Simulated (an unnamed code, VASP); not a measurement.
# AlClO (Pmmn) in two plane-wave programs

Wanted: the spread between two codes on one cell, functional and k mesh. The two relaxations start from unlike cells of this crystal (the structure described is the unnamed code's start), so only their ends are compared.

Calculated with the unnamed code; plane waves, with VASP 6.6.1 beside it; PBE.

## (1) Starting point

The structure is orthorhombic, space group Pmmn (No. 59). The conventional cell has a = 3.141 Å, b = 3.619 Å, c = 7.926 Å, α = 90.00°, β = 90.00°, γ = 90.00°. Al has 4 O at 1.86 to 1.98 Å and 2 Cl at 2.29 Å nearest. Cl has 2 Al at 2.29 Å nearest. Nearest to O lie 4 Al at 1.86 to 1.98 Å. Farther neighbours and most contacts between anions are not listed.

## (2) the unnamed code: relaxation of cell and atoms, PBE

The unnamed code runs on its default PAW (the set named soft_2) files.

The relaxed volume is the usual yardstick between codes: in a stiff, nearly cubic crystal its relative difference is about their pressure difference at one cell divided by the bulk modulus.

Input file input.yaml:

```yaml
crystal:
  lattice:
    - [3.1414402, 0.0, 0.0]
    - [0.0, 3.6190233, 0.0]
    - [0.0, 0.0, 7.9259866]
  atoms:
    - { symbol: Al, position: [0.5, 0.0, 0.89637342] }
    - { symbol: Al, position: [0.0, 0.5, 0.10362658] }
    - { symbol: Cl, position: [0.0, 0.0, 0.68555088] }
    - { symbol: Cl, position: [0.5, 0.5, 0.31444912] }
    - { symbol: O, position: [0.5, 0.5, 0.95138875] }
    - { symbol: O, position: [0.0, 0.0, 0.04861125] }
basis:
  ecutwfc: 420
  xc_grid: 2
hamiltonian:
  xc: pbe
kpoints:
  mp_grid: { grid: [9, 7, 4] }
scf:
  occupations: { method: fermi_dirac, width: 0.01 }
  max_iter: 150
output:
  forces: true
  stress: true
relax:
  f_tol: 0.01
  max_steps: 60
  cell: {}
checkpoint:
  write: "../pbe.run"
  compress: false
  write_wavefunctions: false
  write_every: 100000
```

Launch:

```console
$ dft run input.yaml --threads 1 --pin off --max-ram 2355MiB --backend cpu --events-out ev --progress --plain --runs-dir out
```

Numbers of over 12 decimals in the logs are rounded to 6 here.

Log:

```text
Engine: dft, aarch64-unknown-linux-gnu
Pseudopotentials: kind: paw
Pseudopotential: Al, paw, valence charge 3, recommended cutoff 420 eV (normal), Al.paw
Pseudopotential: Cl, paw, valence charge 7, recommended cutoff 420 eV (normal), Cl.paw
Pseudopotential: O, paw, valence charge 6, recommended cutoff 420 eV (normal), O.paw
Functional definition: PBE
  parameter kappa = 0.804
  parameter beta = 0.066725
  exchange = pbe_x(kappa = kappa, mu = beta*pi^2/3)
  correlation = pbe_c(beta = beta)
Crystal: 6 atoms, lattice volume = 90.110 Å³
Basis set: ecut = 420 eV, 1745 PW (Γ), exchange–correlation on 48×50×108 points (8 copies of the dense FFT grid, shifted against one another)
Bands: 22, of which v1, the nominal top of the filled ones, is band 16 counted from 1 (15 counted from 0)
Symmetry: 8 space group operations
Space group: Pmmn (ITA 59), of the structure as read, at distance tolerance 4.5e-5 Å
k-points: 60 of 252
Non-local potential: Al, projectors of the file, l = 0: 2, l = 1: 2, l = 2: 1
Non-local potential: Cl, projectors of the file, l = 0: 2, l = 1: 2, l = 2: 2
Non-local potential: O, projectors of the file, l = 0: 2, l = 1: 2, l = 2: 1
PAW form: soft (Blöchl's): semilocal exchange-correlation on the pseudo side does not see the compensation charge
PAW one-centre angular grid: Al, 110 points (default); XC on 64 Gauss nodes
PAW one-centre angular grid: Cl, 110 points (default); XC on 64 Gauss nodes
PAW one-centre angular grid: O, 110 points (default); XC on 64 Gauss nodes
Initial density: superposition of atomic densities (neutral atoms: chi_scale 0, normalization atom), corrected by the library's trained network
Initial wavefunctions: pseudopotential atomic-orbital guess
Functional: x = pbe(κ = 0.804, μ = 0.219515), c = pbe(β = 0.066725)
SCF iter   1: F=—  HF=-4377.897869 eV  |F-HF|=—  |Δ(HF+E_count)|=         —  Δρ=1.71e-3  dr2=1.55e-3  ethr=1.77e-3  ⟨swp⟩=7.2  Hψ=7812  notcnv=0
preconditioner: auto → none  [insulator: Δε(μ)=5.855 eV  Ē_g=14.719 eV  σ=0.010 eV  W_gap=1.00  n_scr=16 (ndim 8)  ℏωp=22.1 eV  f_vac=0.053  D(μ)=0.00/eV (n_scr^D=0)  ε∞_Penn≈3.3]
SCF iter   2: F=—  HF=-4377.898100 eV  |F-HF|=—  |Δ(HF+E_count)|=   2.31e-4  Δρ=8.92e-4  dr2=4.14e-4  ethr=4.84e-6  ⟨swp⟩=2.5  Hψ=3033  notcnv=0  defer=106
SCF iter   3: F=—  HF=-4377.898367 eV  |F-HF|=—  |Δ(HF+E_count)|=   2.67e-4  Δρ=4.80e-4  dr2=4.13e-4  ethr=1.29e-6  ⟨swp⟩=2.8  Hψ=2905  notcnv=0  defer=106
SCF iter   4: F=—  HF=-4377.898290 eV  |F-HF|=—  |Δ(HF+E_count)|=   7.73e-5  Δρ=1.38e-4  dr2=4.79e-6  ethr=1.29e-6  ⟨swp⟩=2.2  Hψ=1918  notcnv=0  defer=106
SCF iter   5: F=—  HF=-4377.898232 eV  |F-HF|=—  |Δ(HF+E_count)|=   5.82e-5  Δρ=3.01e-5  dr2=4.00e-7  ethr=1.50e-8  ⟨swp⟩=2.0  Hψ=2172  notcnv=0  defer=106
SCF iter   6: F=-4377.898233 eV  HF=-4377.898233 eV  |F-HF|=4.35e-8  |Δ(HF+E_count)|=   6.52e-7  Δρ=7.95e-6  dr2=6.64e-8  ethr=3.13e-10  ⟨swp⟩=5.0  Hψ=4934  notcnv=0
SCF 1 converged in 6 iterations: F = -4377.898233 eV  dr2 = 6.64e-8
  greatest PAW one-centre occupation: 0.910 electrons in one spin orbital (limit 2), on the Cl atom at site 3 (counted from 0), in its partial waves of l = 0
relax step   1: F+E_penalty+E_count = -4377.89823265 eV  Δ(F+E_penalty+E_count) = +0.000e0 eV  max|allowed force component| = 2.014e-1 eV/Å  Δτ_max = 0.0000 Å  P = +3.992 GPa  Ω = 90.110 Å³  (6 SCF iters, dr2 threshold 1.00e-7 eV, accepted)
[...]
relax step  15: F+E_penalty+E_count = -4377.96101374 eV  Δ(F+E_penalty+E_count) = -3.510e-3 eV  max|allowed force component| = 9.298e-4 eV/Å  Δτ_max = 0.0000 Å  P = +0.018 GPa  Ω = 101.368 Å³  stress off target by 6.63e-2 GPa  SCF on the basis re-selected at this cell (its energy is not comparable with the rows above)  (6 SCF iters)
[...]
relax step  16: F+E_penalty+E_count = -4377.96043936 eV  Δ(F+E_penalty+E_count) = +5.744e-4 eV  max|allowed force component| = 6.557e-3 eV/Å  Δτ_max = 0.0105 Å  P = +0.029 GPa  Ω = 101.802 Å³  energy of the carried Pulay correction = -7.146e-4 eV  (6 SCF iters, dr2 threshold 1.10e-8 eV, accepted)
[...]
relax step  17: F+E_penalty+E_count = -4377.95982633 eV  Δ(F+E_penalty+E_count) = +6.130e-4 eV  max|allowed force component| = 7.823e-3 eV/Å  Δτ_max = 0.0083 Å  P = +0.010 GPa  Ω = 102.194 Å³  energy of the carried Pulay correction = -1.381e-3 eV  (8 SCF iters, accepted)
[...]
relax step  18: F+E_penalty+E_count = -4377.96123602 eV  Δ(F+E_penalty+E_count) = -1.410e-3 eV  max|allowed force component| = 7.988e-3 eV/Å  Δτ_max = 0.0000 Å  P = +0.016 GPa  Ω = 102.194 Å³  stress off target by 4.57e-2 GPa  SCF on the basis re-selected at this cell (its energy is not comparable with the rows above)  (5 SCF iters)
basis re-selected at this cell: Δ(F+E_penalty+E_count) = -1.410e-3 eV, ΔP = +0.006 GPa vs the last step (what re-selecting the basis moved, of the pressure what is left beyond the Pulay correction that the steps carried, after the strain that the cell walked since its last selection, with what the two solves' SCF thresholds leave and, on support functions, any second-order correction that the steps lacked; it is no m [...]
SCF converged after 5 iterations
Free energy (F): -4377.961236 eV
Harris-Foulkes:  -4377.961236 eV  (|F-HF|=5.09e-11)
Internal energy: -4377.961236 eV  (E = F + TS)
E sigma→0 (E₀):  -4377.961236 eV
Fermi energy:    5.113063 eV
--- Per-component energies (eV) ---
  E_band       = -107.838940
  E_kinetic    = 731.755121
  E_local      = -2296.617387  (includes V_loc(G=0)·N_el)
  E_nonlocal   = 170.414724
  E_hartree    = 927.742828
  E_xc         = -445.295733
  E_vxc        = -495.810211  (∫ρ·V_xc dr)
  E_paw        = -2569.889095  (= ΣΔE_a)
  E_vpaw       = -73.071870  (= ΣTr[D̂ρ^β])
  E_aug_tail   = 0.005168  (compensation charges beyond the density's cutoff)
  E_ewald      = -896.076862
  E_smearing   = -0.000000  (= −TS)
  E_closure    = -0.000000  (closes the sum)
  Σ components = -4377.961236   (vs F -4377.961236, Δ=0.00e0)
--- Forces (eV/Å), atoms counted from 1 ---
  atom   1  Al    -0.00000000     0.00000000     0.00798828
  atom   2  Al     0.00000000     0.00000000    -0.00798828
  atom   3  Cl     0.00000000     0.00000000    -0.00451353
  atom   4  Cl    -0.00000000     0.00000000     0.00451353
  atom   5  O     -0.00000000     0.00000000     0.00363995
  atom   6  O      0.00000000     0.00000000    -0.00363995
  max |Σ_I F_I| component: 1.73e-18 eV/Å
--- Stress (GPa, compression-positive) ---
       -0.001307       0.000000       0.000000
        0.000000       0.002726       0.000000
        0.000000       0.000000       0.045658
  P = ⅓ Tr σ = 0.0157 GPa (0.157 kbar)
--- Relaxed structure (14 steps of the walk, 14 accepted, 4 SCFs on fresh bases) ---
  F+E_penalty+E_count = -4377.96123602 eV   max|allowed force component| = 7.988e-3 eV/Å   (the final SCF, on the basis selected at the relaxed cell)
  cell:  # Å, volume = 102.1938 Å³
    - [3.171849, 0.0, 0.0]
    - [0.0, 3.662227, 0.0]
    - [0.0, 0.0, 8.797654]
  atoms:
    - { symbol: Al, position: [0.5, 0, 0.905531] }
    - { symbol: Al, position: [0, 0.5, 0.094469] }
    - { symbol: Cl, position: [0, 0, 0.713740] }
    - { symbol: Cl, position: [0.5, 0.5, 0.286260] }
    - { symbol: O, position: [0.5, 0.5, 0.955976] }
    - { symbol: O, position: [0, 0, 0.044024] }
```

Run time: 2 min. Hardware: 1 thread of Arm Neoverse V2, shared host.

## (3) VASP: relaxation of cell and atoms, PBE

Its own start cell and the same functional, mesh and smearing now go to VASP, with its own data sets.

Lines of VASP's logs that name or quote its potential files are left out.

Input file INCAR:

```
SYSTEM = AlClO
PREC = Accurate
ENCUT = 600
EDIFF = 1E-07
NELM = 120
ISMEAR = -1
SIGMA = 0.01
LREAL = .FALSE.
ALGO = Normal
GGA = PE
NBANDS = 22
LORBIT = 11
LWAVE = .FALSE.
LCHARG = .FALSE.
ISIF = 3
IBRION = 2
NSW = 80
EDIFFG = -0.005
LASPH = .TRUE.
GGA_COMPAT = .FALSE.
NELMIN = 4
EFERMI = MIDGAP
KPAR = 2
```

Input file POSCAR:

```
AlClO
1.0
    3.1698827567      0.0000000000      0.0000000000
    0.0000000000      3.6600198465      0.0000000000
    0.0000000000      0.0000000000      8.5915527629
Al Cl O
2 2 2
Direct
    0.5000000000      0.0000000000      0.9031570567
    0.0000000000      0.5000001382      0.0968429433
    0.0000000000      0.0000000000      0.7069750870
    0.5000000000      0.5000001382      0.2930249130
    0.5000000000      0.5000001382      0.9548284113
    0.0000000000      0.0000000000      0.0451714625
```

Input file KPOINTS:

```
Automatic mesh
0
Gamma
9 7 4
0 0 0
```

Potentials, in the order of the species: Al, Cl and O (PBE family, release 64).

Launch:

```console
$ mpirun -np 2 vasp_std
```

Log:

```text
[banner, memory and clock lines left out]
running    2 mpi-ranks, on    1 nodes
 distrk:  each k-point on    1 cores,    2 groups
 distr:  one band on    1 cores,    1 groups

 POSCAR found type information on POSCAR AlClO
 POSCAR found :  3 types and       6 ions
 LDA part: xc-table for (Slater+PW92), standard interpolation
 POSCAR, INCAR and KPOINTS ok, starting setup
 FFT: planning ... GRIDC
 FFT: planning ... GRID_SOFT
 FFT: planning ... GRID
 WAVECAR not read
 entering main loop
       N       E                     dE             d eps       ncg     rms          rms(c)
DAV:   1     0.199390918069E+03    0.19939E+03   -0.15811E+04  2640   0.142E+03
DAV:   2    -0.240621146921E+02   -0.22345E+03   -0.21296E+03  3678   0.270E+02
DAV:   3    -0.384979396596E+02   -0.14436E+02   -0.14373E+02  3348   0.764E+01
DAV:   4    -0.387148854503E+02   -0.21695E+00   -0.21674E+00  3300   0.105E+01
DAV:   5    -0.387200626394E+02   -0.51772E-02   -0.51763E-02  3306   0.161E+00    0.128E+01
DAV:   6    -0.352253846570E+02    0.34947E+01   -0.13364E+01  3156   0.240E+01    0.530E+00
DAV:   7    -0.352264493394E+02   -0.10647E-02   -0.78229E-01  3354   0.520E+00    0.366E+00
DAV:   8    -0.352028726838E+02    0.23577E-01   -0.96267E-02  3210   0.226E+00    0.139E+00
DAV:   9    -0.351999901683E+02    0.28825E-02   -0.18818E-02  3632   0.145E+00    0.280E-01
DAV:  10    -0.352011665083E+02   -0.11763E-02   -0.12472E-02  3210   0.791E-01    0.202E-01
DAV:  11    -0.352008387385E+02    0.32777E-03   -0.19277E-03  3282   0.323E-01    0.970E-02
DAV:  12    -0.352008521432E+02   -0.13405E-04   -0.14303E-04  3182   0.778E-02    0.621E-02
DAV:  13    -0.352008849876E+02   -0.32844E-04   -0.15658E-04  2994   0.882E-02    0.169E-02
DAV:  14    -0.352008834121E+02    0.15755E-05   -0.99846E-06  3330   0.191E-02    0.948E-03
DAV:  15    -0.352008838379E+02   -0.42578E-06   -0.17763E-06  3094   0.989E-03    0.399E-03
DAV:  16    -0.352008838284E+02    0.94985E-08   -0.44522E-07  3294   0.490E-03
   1 F= -.35200884E+02 E0= -.35200884E+02  d E =-.352009E+02
 curvature:   0.00 expect dE= 0.000E+00 dE for cont linesearch  0.000E+00
 trial: gam= 0.00000 g(F)=  0.297E-05 g(S)=  0.942E-05 ort = 0.000E+00 (trialstep = 0.100E+01)
 search vector abs. value=  0.124E-04
 bond charge predicted
       N       E                     dE             d eps       ncg     rms          rms(c)
DAV:   1    -0.352009209390E+02   -0.37101E-04   -0.83631E-04  3060   0.206E-01    0.415E-02
DAV:   2    -0.352008891683E+02    0.31771E-04   -0.10366E-04  3132   0.690E-02    0.938E-03
DAV:   3    -0.352008870536E+02    0.21147E-05   -0.61097E-06  3258   0.154E-02    0.452E-03
DAV:   4    -0.352008871725E+02   -0.11891E-06   -0.14529E-06  3192   0.775E-03    0.358E-03
DAV:   5    -0.352008873507E+02   -0.17825E-06   -0.42757E-08  2160   0.235E-03    0.245E-03
DAV:   6    -0.352008877730E+02   -0.42223E-06   -0.90992E-08  2208   0.284E-03    0.385E-04
DAV:   7    -0.352008877592E+02    0.13769E-07   -0.20982E-08  1584   0.122E-03
   2 F= -.35200888E+02 E0= -.35200888E+02  d E =-.393085E-05
 trial-energy change:   -0.000004  1 .order   -0.000003   -0.000012    0.000006
 step:   0.7231(harm=  0.6802)  dis= 0.00019  next Energy=   -35.200889 (dE=-0.472E-05)
 reached required accuracy - stopping structural energy minimisation
```

OUTCAR, selected parts (step 3):

```text
ion  position               nearest neighbor table
   1  0.500  0.000  0.903-   5 1.88   5 1.88   6 2.00   6 2.00   3 2.31   3 2.31   2 2.94   2 2.94
                             2 2.94   2 2.94
   2  0.000  0.500  0.097-   6 1.88   6 1.88   5 2.00   5 2.00   4 2.31   4 2.31   1 2.94   1 2.94
                             1 2.94   1 2.94
   3  0.000  0.000  0.707-   1 2.31   1 2.31
   4  0.500  0.500  0.293-   2 2.31   2 2.31
   5  0.500  0.500  0.955-   1 1.88   1 1.88   2 2.00   2 2.00
   6  0.000  0.000  0.045-   2 1.88   2 1.88   1 2.00   1 2.00

  LATTYP: Found a simple orthorhombic cell.
 ALAT       =     3.1698827567
 B/A-ratio  =     1.1546230973
 C/A-ratio  =     2.7103692541

 Subroutine GETGRP returns: Found  8 space group operations
 (whereof  4 operations were pure point group operations)

The static configuration has the point symmetry C_2v.
 The point group associated with its full space group is D_2h.

 Found     60 irreducible k-points:

   k-points           NKPTS =     60   k-points in BZ     NKDIM =     60   number of bands    NBANDS=     22

   dimension x,y,z NGX =    28 NGY =   30 NGZ =   70
   dimension x,y,z NGXF=    56 NGYF=   60 NGZF=  140

   ENCUT  =  600.0 eV  44.10 Ry    6.64 a.u.   6.33  7.31 17.16*2*pi/ulx,y,z

   NELECT =      32.0000    total number of electrons

 k-points in reciprocal lattice and weights: Automatic mesh
   0.00000000  0.00000000  0.00000000       0.004
   0.11111111  0.00000000  0.00000000       0.008
   0.22222222  0.00000000  0.00000000       0.008
   0.33333333  0.00000000  0.00000000       0.008
   0.44444444  0.00000000  0.00000000       0.008
   0.00000000  0.14285714  0.00000000       0.008
   0.11111111  0.14285714  0.00000000       0.016
   0.22222222  0.14285714  0.00000000       0.016
   0.33333333  0.14285714  0.00000000       0.016
[...]
0.33333333  0.42857143  0.50000000       0.016
   0.44444444  0.42857143  0.50000000       0.016

 average (electrostatic) potential at core
       1 -77.0132       2 -77.0131       3 -92.0097       4 -92.0096       5 -72.1545
       6 -72.1545

 E-fermi :   4.3193

 k-point     1 :       0.0000    0.0000    0.0000
  band No.  band energies     occupation
    ...
     12       0.9494      2.00000
     13       1.0573      2.00000
     14       1.1782      2.00000
     15       1.2472      2.00000
     16       1.2630      2.00000
     17       7.1162      0.00000
     18       8.4755      0.00000
     19       9.5153      0.00000
     20      10.2526      0.00000
     21      10.8114      0.00000
    ...

 k-point     2 :       0.1111    0.0000    0.0000
  band No.  band energies     occupation
    ...
     12       0.7079      2.00000
     13       0.7480      2.00000
     14       0.9924      2.00000
     15       1.1111      2.00000
     16       1.1794      2.00000
     17       7.5744      0.00000
     18       9.0097      0.00000
     19       9.9421      0.00000
     20      10.4049      0.00000
     21      10.9538      0.00000
    ...

 k-point     3 :       0.2222    0.0000    0.0000
  band No.  band energies     occupation
    ...
     12      -0.0463      2.00000
     13       0.4222      2.00000
     14       0.9666      2.00000
     15       1.2284      2.00000
     16       1.2506      2.00000
     17       8.4735      0.00000
     18       9.6754      0.00000
     19       9.6964      0.00000
     20      10.7439      0.00000
     21      12.0018      0.00000
    ...

  Total        0.0067401      0.0197511      0.0068714      0.0000000      0.0000000      0.0000000
  in kB        0.1083848      0.3176116      0.1104971      0.0000000      0.0000000      0.0000000
  external PRESSURE =       0.1788312 kB  Pullay stress =       0.0000000 kB

  energy-cutoff  :      600.00
  volume of cell :       99.63
      direct lattice vectors                 reciprocal lattice vectors
     3.169194428  0.000000000  0.000000000     0.315537599  0.000000000  0.000000000
     0.000000000  3.659467001  0.000000000     0.000000000  0.273263839  0.000000000
     0.000000000  0.000000000  8.590901021     0.000000000  0.000000000  0.116402226

 POSITION                                       TOTAL-FORCE (eV/Angst)
 -----------------------------------------------------------------------------------
      1.58460      0.00000      7.75920         0.000000      0.000000     -0.001609
      0.00000      1.82973      0.83170         0.000000      0.000000      0.001609
      0.00000      0.00000      6.07353         0.000000      0.000000     -0.001362
      1.58460      1.82973      2.51737         0.000000      0.000000      0.001362
      1.58460      1.82973      8.20288         0.000000      0.000000     -0.000709
      0.00000      0.00000      0.38802         0.000000      0.000000      0.000709
 -----------------------------------------------------------------------------------
    total drift:                                0.000000     -0.000706      0.001557

  FREE ENERGIE OF THE ION-ELECTRON SYSTEM (eV)
  ---------------------------------------------------
  free  energy   TOTEN  =       -35.2008877592 eV

  energy  without entropy=      -35.2008877592  energy(sigma->0) =      -35.20088776

 reached required accuracy - stopping structural energy minimisation

 total charge
# of ion       s       p       d       tot
------------------------------------------
    1        0.304   0.359   0.000   0.662
    2        0.304   0.359   0.000   0.662
    3        1.601   3.576   0.000   5.177
    4        1.601   3.576   0.000   5.177
    5        1.548   3.608   0.000   5.156
    6        1.548   3.608   0.000   5.156
--------------------------------------------------
tot          6.905  15.086   0.000  21.991

[... 3 further parts left out ...]
```

CONTCAR:

```
AlClO
   1.00000000000000
     3.1691944277099391    0.0000000000000000    0.0000000000000000
     0.0000000000000000    3.6594670007433456    0.0000000000000000
     0.0000000000000000    0.0000000000000000    8.5909010207000769
  Al              Cl              O
     2     2     2
Direct
     0.5000000000000000    0.0000000000000000    0.9031877264094187
     0.0000000000000000    0.5000001382000008    0.0968122735905813
     0.0000000000000000    0.0000000000000000    0.7069727815440231
     0.5000000000000000    0.5000001382000008    0.2930272184559770
     0.5000000000000000    0.5000001382000008    0.9548332145270940
     0.0000000000000000    0.0000000000000000    0.0451666592729062
```

## (4) Differences

Known differences besides the potentials themselves: the cutoff is 420 eV in the unnamed code and 600 eV in VASP; the unnamed code adds a Pulay correction to the stress that steers its cell, VASP none. Total energies have different zeros and are not compared.

Both answers:

```
                                         quantity  unnamed  VASP  difference
                                      volume (Å³)  102.19  99.63     +2.57 %
edge a after relaxation, in the typed setting (Å)   3.172  3.169     +0.08 %
edge b after relaxation, in the typed setting (Å)   3.662  3.659     +0.07 %
edge c after relaxation, in the typed setting (Å)   8.798  8.591     +2.41 %
```

## (5) Summary of results

```json
{"difference in volume (relaxation of cell and atoms, PBE)": "2.6 %"}
```

What this shows: The difference in volume is 2.6 % (relaxation of cell and atoms, PBE), beyond the 1.2 % picked in this series as the mark of a large difference, as far as the stopping tolerances let one tell. What causes the difference of the relaxation of cell and atoms, PBE pair stays open here. How closely two codes agree says nothing of how well the functional describes the real material.

[Lines on the potential files, build, host, timing and source positions are cut from VASP's logs without a mark.]

[Logs are printed without paths, hosts, clocks, repeated set-up lines and the standing remarks that a program may print on its own settings, such as how far it seeks lower states.]

[Hosts, paths, dates, database ids (printed as entryN), source tags and the programs' standing remarks are cut or masked in the printed files.]

[VASP runs that did not converge can be left out without a line of their own.]
